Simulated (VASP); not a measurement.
# GeRh with PBEsol: from relaxation to properties, part 2 of 5

Aim: relax GeRh, then compute properties on the relaxed cell. The start is a computed cell from the Materials Project.

VASP 6.6.1; PBEsol; plane waves and PAW (Ge_d, Rh_pv).

Still holding for the runs below: The k-mesh is coarse for a metal.

So far. Step 2 (Relaxing cell and atoms (PBEsol)): It ends with a largest force of 0.007 eV/Å and a pressure of 0.10 GPa. The relaxed cell has a = 4.838 Å (conventional setting).

### Step 3. Second relaxation

A relaxation keeps the plane waves of the cell it began with, so it is repeated from the new cell, on a basis made for it.

Contents of INCAR:

```
SYSTEM = GeRh
PREC = Accurate
ENCUT = 410
EDIFF = 1E-06
NELM = 100
ISMEAR = 0
SIGMA = 0.05
LREAL = .FALSE.
ALGO = Normal
GGA = PS
NBANDS = 71
LASPH = .TRUE.
LORBIT = 11
LWAVE = .FALSE.
LCHARG = .FALSE.
KPAR = 4
IBRION = 2
NSW = 60
ISIF = 3
EDIFFG = -0.01
```

Contents of POSCAR:

```
GeRh
1.0
    4.8378848563      0.0000000000      0.0000000000
    0.0000000000      4.8378848563      0.0000000000
    0.0000000000      0.0000000000      4.8378848563
Ge Rh
4 4
Direct
    0.1612964374      0.3387035626      0.6612964374
    0.3387035626      0.6612964374      0.1612964374
    0.6612964374      0.1612964374      0.3387035626
    0.8387035626      0.8387035626      0.8387035626
    0.8674006621      0.6325993379      0.3674006621
    0.6325993379      0.3674006621      0.8674006621
    0.3674006621      0.8674006621      0.6325993379
    0.1325993379      0.1325993379      0.1325993379
```

Contents of KPOINTS:

```
Automatic mesh
0
Gamma
5 5 5
0 0 0
```

Potentials, in the order of the species: Ge_d and Rh_pv (PBE family, release 64).

Launch:

```console
> mpirun -np 4 vasp_std
```

Log:

```text
[banner, memory and clock lines left out]
running    4 mpi-ranks, on    1 nodes
 distrk:  each k-point on    1 cores,    4 groups
 distr:  one band on    1 cores,    1 groups

 POSCAR found type information on POSCAR GeRh
 POSCAR found :  2 types and       8 ions
 [... a notice as in an earlier step ...]

 LDA part: xc-table for (Slater+PW92), standard interpolation
 POSCAR, INCAR and KPOINTS ok, starting setup
 FFT: planning ... GRIDC
 FFT: planning ... GRID_SOFT
 FFT: planning ... GRID
 WAVECAR not read
 entering main loop
       N       E                     dE             d eps       ncg     rms          rms(c)
DAV:   1     0.157703081992E+04    0.15770E+04   -0.48480E+04  2191   0.383E+03
DAV:   2     0.204784089654E+03   -0.13722E+04   -0.13213E+04  1562   0.103E+03
DAV:   3    -0.414632523403E+02   -0.24625E+03   -0.23614E+03  1604   0.254E+02
DAV:   4    -0.579893313010E+02   -0.16526E+02   -0.16192E+02  1828   0.733E+01
DAV:   5    -0.584422511941E+02   -0.45292E+00   -0.45231E+00  1712   0.135E+01    0.227E+01
DAV:   6    -0.571037587637E+02    0.13385E+01   -0.64605E+00  1748   0.139E+01    0.788E+00
DAV:   7    -0.568068980344E+02    0.29686E+00   -0.10203E+00  1983   0.804E+00    0.601E+00
DAV:   8    -0.567128229632E+02    0.94075E-01   -0.35196E-01  1783   0.307E+00    0.594E-01
DAV:   9    -0.567108820479E+02    0.19409E-02   -0.26929E-02  2006   0.147E+00    0.315E-01
DAV:  10    -0.567104621227E+02    0.41993E-03   -0.31976E-03  1806   0.435E-01    0.907E-02
DAV:  11    -0.567104333668E+02    0.28756E-04   -0.35144E-04  1743   0.138E-01    0.370E-02
DAV:  12    -0.567104411375E+02   -0.77707E-05   -0.26896E-05  1936   0.348E-02    0.690E-03
DAV:  13    -0.567104403363E+02    0.80120E-06   -0.27961E-06  1191   0.146E-02
   1 F= -.56710440E+02 E0= -.56709573E+02  d E =-.567104E+02
 curvature:   0.00 expect dE= 0.000E+00 dE for cont linesearch  0.000E+00
 trial: gam= 0.00000 g(F)=  0.168E-04 g(S)=  0.904E-04 ort = 0.000E+00 (trialstep = 0.100E+01)
 search vector abs. value=  0.107E-03
 reached required accuracy - stopping structural energy minimisation
```

Wall time 18 s (4 MPI ranks of AMD EPYC 7R43, shared host); peak memory 0.71 GiB; 71 s of CPU time.

Parts of OUTCAR (step 3):

```text
  LATTYP: Found a simple cubic cell.
 ALAT       =     4.8378848563

 Found     11 irreducible k-points:

   ENCUT  =  410.0 eV  30.13 Ry    5.49 a.u.   7.99  7.99  7.99*2*pi/ulx,y,z

   NELECT =     116.0000    total number of electrons

 E-fermi :  10.7059

 k-point     1 :       0.0000    0.0000    0.0000
  band No.  band energies     occupation
    ...
     55       9.5702      2.00000
     56       9.5702      2.00000
     57      10.5476      1.99999
     58      10.5476      1.99999
     59      10.5476      1.99999
     60      12.6224      0.00000
     61      12.6224      0.00000
     62      12.6224      0.00000
     63      14.1808      0.00000
     64      14.1808      0.00000
    ...

 k-point     2 :       0.2000    0.0000    0.0000
  band No.  band energies     occupation
    ...
     54       9.3627      2.00000
     55       9.5124      2.00000
     56       9.8966      2.00000
     57      10.2792      2.00000
     58      10.4142      2.00000
     59      11.3862      0.00000
     60      12.1794      0.00000
     61      12.4735      0.00000
     62      12.7767      0.00000
     63      13.3197      0.00000
    ...

  Total       -0.0706811     -0.0706811     -0.0706811      0.0000000      0.0000000      0.0000000
  in kB       -1.0001096     -1.0001096     -1.0001096      0.0000000      0.0000000      0.0000000
  external PRESSURE =      -1.0001096 kB  Pullay stress =       0.0000000 kB

  energy-cutoff  :      410.00
  volume of cell :      113.23
      direct lattice vectors                 reciprocal lattice vectors
     4.837884856  0.000000000  0.000000000     0.206701902  0.000000000  0.000000000
     0.000000000  4.837884856  0.000000000     0.000000000  0.206701902  0.000000000
     0.000000000  0.000000000  4.837884856     0.000000000  0.000000000  0.206701902

 POSITION                                       TOTAL-FORCE (eV/Angst)
 -----------------------------------------------------------------------------------
      0.78033      1.63861      3.19928        -0.004422      0.004422     -0.004422
      1.63861      3.19928      0.78033         0.004422     -0.004422     -0.004422
      3.19928      0.78033      1.63861        -0.004422     -0.004422      0.004422
      4.05755      4.05755      4.05755         0.004422      0.004422      0.004422
      4.19638      3.06044      1.77744         0.003077     -0.003077      0.003077
      3.06044      1.77744      4.19638        -0.003077      0.003077      0.003077
      1.77744      4.19638      3.06044         0.003077      0.003077     -0.003077
      0.64150      0.64150      0.64150        -0.003077     -0.003077     -0.003077
 -----------------------------------------------------------------------------------
    total drift:                               -0.000001      0.000000      0.000000

  FREE ENERGIE OF THE ION-ELECTRON SYSTEM (eV)
  ---------------------------------------------------
  free  energy   TOTEN  =       -56.7104403363 eV

  energy  without entropy=      -56.7087065254  energy(sigma->0) =      -56.70957343

 total charge
# of ion       s       p       d       tot
------------------------------------------
    1        1.109   1.172  10.121  12.402
    2        1.109   1.172  10.121  12.402
    3        1.109   1.172  10.121  12.402
    4        1.109   1.172  10.121  12.402
    5        0.321   6.290   7.337  13.948
    6        0.321   6.290   7.337  13.948
    7        0.321   6.290   7.337  13.948
    8        0.321   6.290   7.337  13.948
--------------------------------------------------
tot          5.718  29.848  69.832 105.398

[... 6 parts as in an earlier step ...]

[... 6 further parts left out ...]
```

Little changed from the start: no atom moved by 0.005 Å and no cell edge by 0.1 %.

Numbers from this step:

```
free energy (TOTEN)             : -56.7104 eV
energy at zero smearing         : -56.7096 eV
pressure                        : -0.1000 GPa
SCF cycles over all ionic steps : 13
```

It ends with a largest force of 0.008 eV/Å and a pressure of -0.10 GPa. The volume moved by under 0.01 %: the run met its threshold at the first step.

### Step 4. Density, ELF and potential (PBEsol)

A single point on the relaxed cell gives a clean self-consistent state, with density, ELF and potential written out.

INCAR, as its differences from that of step 3:

```diff
@@ -14,7 +14,5 @@
 LWAVE = .FALSE.
-LCHARG = .FALSE.
-KPAR = 4
-IBRION = 2
-NSW = 60
-ISIF = 3
-EDIFFG = -0.01
+LCHARG = .TRUE.
+ISIF = 2
+LELF = .TRUE.
+LVHAR = .TRUE.
```

POSCAR is that of step 3.

KPOINTS is that of step 3.

Launch:

```console
> mpirun -np 4 vasp_std
```

Log:

```text
[banner, memory and clock lines left out]
running    4 mpi-ranks, on    1 nodes
 distrk:  each k-point on    4 cores,    1 groups
 distr:  one band on    1 cores,    4 groups

 POSCAR found type information on POSCAR GeRh
 POSCAR found :  2 types and       8 ions
 [... a notice as in an earlier step ...]

 LDA part: xc-table for (Slater+PW92), standard interpolation
|                                                                             |
|           W    W    AA    RRRRR   N    N  II  N    N   GGGG   !!!           |
|           W    W   A  A   R    R  NN   N  II  NN   N  G    G  !!!           |
|           W    W  A    A  R    R  N N  N  II  N N  N  G       !!!           |
|           W WW W  AAAAAA  RRRRR   N  N N  II  N  N N  G  GGG   !            |
|           WW  WW  A    A  R   R   N   NN  II  N   NN  G    G                |
|           W    W  A    A  R    R  N    N  II  N    N   GGGG   !!!           |
|                                                                             |
|     The number of bands has been changed from the values supplied in        |
|     The orbitals not found in the WAVECAR file will be initialized with     |
|     random numbers, which is usually adequate. For correlated               |
|     calculations, however, you should redo the groundstate calculation.     |
|     I found NBANDS = 71. Now, NBANDS = 72.                                  |
|                                                                             |

 POSCAR, INCAR and KPOINTS ok, starting setup
 FFT: planning ... GRIDC
 FFT: planning ... GRID_SOFT
 FFT: planning ... GRID
 WAVECAR not read
 entering main loop
       N       E                     dE             d eps       ncg     rms          rms(c)
DAV:   1     0.157145348805E+04    0.15715E+04   -0.47885E+04  2240   0.377E+03
DAV:   2     0.201839961089E+03   -0.13696E+04   -0.13113E+04  1584   0.106E+03
DAV:   3    -0.423741908008E+02   -0.24421E+03   -0.23465E+03  1648   0.253E+02
DAV:   4    -0.580254510385E+02   -0.15651E+02   -0.15425E+02  1872   0.716E+01
DAV:   5    -0.584436061774E+02   -0.41816E+00   -0.41797E+00  1720   0.132E+01    0.227E+01
DAV:   6    -0.571056125037E+02    0.13380E+01   -0.62284E+00  1776   0.137E+01    0.789E+00
DAV:   7    -0.568077415318E+02    0.29787E+00   -0.98313E-01  1992   0.798E+00    0.602E+00
DAV:   8    -0.567128775351E+02    0.94864E-01   -0.34508E-01  1840   0.303E+00    0.595E-01
DAV:   9    -0.567108539527E+02    0.20236E-02   -0.26238E-02  2024   0.145E+00    0.309E-01
DAV:  10    -0.567104593262E+02    0.39463E-03   -0.30418E-03  1832   0.416E-01    0.878E-02
DAV:  11    -0.567104335709E+02    0.25755E-04   -0.33871E-04  1752   0.137E-01    0.368E-02
DAV:  12    -0.567104411343E+02   -0.75634E-05   -0.25600E-05  1936   0.331E-02    0.695E-03
DAV:  13    -0.567104403063E+02    0.82802E-06   -0.28587E-06  1224   0.146E-02
   1 F= -.56710440E+02 E0= -.56709573E+02  d E =-.173383E-02
```

Elapsed: 16 s, on 4 MPI ranks; peak memory 0.42 GiB.

Parts of OUTCAR (step 4):

```text
 Found     11 irreducible k-points:

   k-points           NKPTS =     11   k-points in BZ     NKDIM =     11   number of bands    NBANDS=     72

   NELECT =     116.0000    total number of electrons

 E-fermi :  10.7059

 k-point     2 :       0.2000    0.0000    0.0000
  band No.  band energies     occupation
    ...
     54       9.3627      2.00000
     55       9.5124      2.00000
     56       9.8966      2.00000
     57      10.2791      2.00000
     58      10.4141      2.00000
     59      11.3862      0.00000
     60      12.1794      0.00000
     61      12.4735      0.00000
     62      12.7767      0.00000
     63      13.3197      0.00000
    ...

 k-point     3 :       0.4000    0.0000    0.0000
  band No.  band energies     occupation
    ...
     54       9.1624      2.00000
     55       9.6859      2.00000
     56       9.7485      2.00000
     57      10.0973      2.00000
     58      10.1168      2.00000
     59      11.8126      0.00000
     60      12.0700      0.00000
     61      12.0826      0.00000
     62      12.4868      0.00000
     63      13.8211      0.00000
    ...

  Total       -0.0673155     -0.0673155     -0.0673155     -0.0000000     -0.0000000      0.0000000
  in kB       -0.9524876     -0.9524876     -0.9524876     -0.0000000     -0.0000000      0.0000000
  external PRESSURE =      -0.9524876 kB  Pullay stress =       0.0000000 kB

 POSITION                                       TOTAL-FORCE (eV/Angst)
 -----------------------------------------------------------------------------------
      0.78033      1.63861      3.19928        -0.004428      0.004428     -0.004428
      1.63861      3.19928      0.78033         0.004428     -0.004428     -0.004428
      3.19928      0.78033      1.63861        -0.004428     -0.004428      0.004428
      4.05755      4.05755      4.05755         0.004428      0.004428      0.004428
      4.19638      3.06044      1.77744         0.002998     -0.002998      0.002998
      3.06044      1.77744      4.19638        -0.002998      0.002998      0.002998
      1.77744      4.19638      3.06044         0.002998      0.002998     -0.002998
      0.64150      0.64150      0.64150        -0.002998     -0.002998     -0.002998
 -----------------------------------------------------------------------------------
    total drift:                               -0.000001      0.000000      0.000000

  FREE ENERGIE OF THE ION-ELECTRON SYSTEM (eV)
  ---------------------------------------------------
  free  energy   TOTEN  =       -56.7104403063 eV

  energy  without entropy=      -56.7087064738  energy(sigma->0) =      -56.70957339

[... 12 parts as in an earlier step ...]

[... 2 further parts left out ...]
```

This step gave:

| Quantity | Value |
| --- | --- |
| SCF cycles | 13 |
| bands | 72 |
| pressure | -0.09525 GPa |

Valence electrons inside each PAW sphere by angular momentum. Sphere charges, by row:

```
atom  s (e)  p (e)  d (e)  tot (e)
 Ge1  1.109  1.172  10.12     12.4
 Ge2  1.109  1.172  10.12     12.4
 Ge3  1.109  1.172  10.12     12.4
 Ge4  1.109  1.172  10.12     12.4
 Rh5  0.321   6.29  7.337    13.95
 Rh6  0.321   6.29  7.337    13.95
 Rh7  0.321   6.29  7.337    13.95
 Rh8  0.321   6.29  7.337    13.95
```

Valence density in the ac plane at fractional y = 0.133, with atoms of Ge and Rh within 0.2 Å of it. It is the smooth field of the valence electrons, not physical close to the nuclei.

Values in e/Å³, 14 rows by 14 columns, each cell a mean:
```
 1  1  1  1  0  0  0  0  0  0  0  0  0  0
 0  0  0  0  0  0  0  0  0  0  0  0  0  0
 0  0  0  0  0  0  0  0  0  0  0  0  0  0
 0  0  0  0  0  0  0  0  0  0  0  0  0  0
 0  0  0  0  0  0  0  0  0  0  0  0  0  0
 0  0  0  0  0  0  0  0  0  0  0  0  0  0
 0  0  0  0  0  0  0  0  1  1  1  0  0  0
 0  0  0  0  0  0  0  1  3  6  3  1  0  0
 0  0  0  0  0  0  0  2  8 14  9  2  0  0
 1  2  2  1  0  0  0  2  8 14  9  2  0  0
 3  5  6  3  1  0  0  1  3  5  3  1  0  1
 5  8  9  6  2  0  0  0  1  1  1  0  0  1
 4  8  8  5  2  0  0  0  0  0  0  0  0  1
 2  4  5  3  1  0  0  0  0  0  0  0  0  1
```
Columns run along a (4.8 Å), rows up along c (4.8 Å). Atoms in or near the plane, at fractional coordinates: Ge at (0.66, 0.34), Rh at (0.13, 0.13).

Electrostatic potential energy in the ac plane at fractional y = 0.133, with atoms of Ge and Rh within 0.2 Å of it. With pseudopotentials it is smooth inside the atoms' cores, unlike the true potential.

Ten even steps from '0' (-60 eV) to '9' (1 eV), each cell a mean:
```
86689999999999
99999999999999
99999999999999
99889999999999
98889999999999
99889999999999
99999998767899
99999996323699
99999984101489
75569984101489
31026996323687
10005999767896
10015999999997
41137999999998
```
Columns run along a (4.8 Å; values clipped at the 3rd and 97th percentile), rows up along c (4.8 Å). Atoms in or near the plane, at fractional coordinates: Ge at (0.66, 0.34), Rh at (0.13, 0.13).

ELF in the ac plane at fractional y = 0.133, with atoms of Ge and Rh within 0.2 Å of it. It is the smooth field of the valence electrons, not physical close to the nuclei.

Ten even steps from '0' (0.06) to '9' (0.46), each cell a mean:
```
46653333445554
55555433455666
67776543345666
67887543444544
57997544555323
57997556886422
47997579998643
46766689856765
44444789323887
67764688323997
86686689757986
71068579999866
82167457887646
77784344555544
```
Columns run along a (4.8 Å), rows up along c (4.8 Å). Atoms in or near the plane, at fractional coordinates: Ge at (0.66, 0.34), Rh at (0.13, 0.13).

In this run the pressure is -0.10 GPa, small enough to go on.

[end of part 2 of 5]

[Lines on the potential files, build, host, timing and source positions are cut from VASP's logs without a mark.]

[Logs are printed without paths, hosts, clocks, repeated set-up lines and the standing remarks that a program may print on its own settings, such as how far it seeks lower states.]

[Hosts, paths, dates, database ids (printed as entryN), source tags and the programs' standing remarks are cut or masked in the printed files.]

[A measured line is paired with the nearest computed mode of its activity, which favours agreement.]

[In band tables of VASP the shares of atoms and orbitals are scaled to a sum of 1 inside the atoms' spheres.]
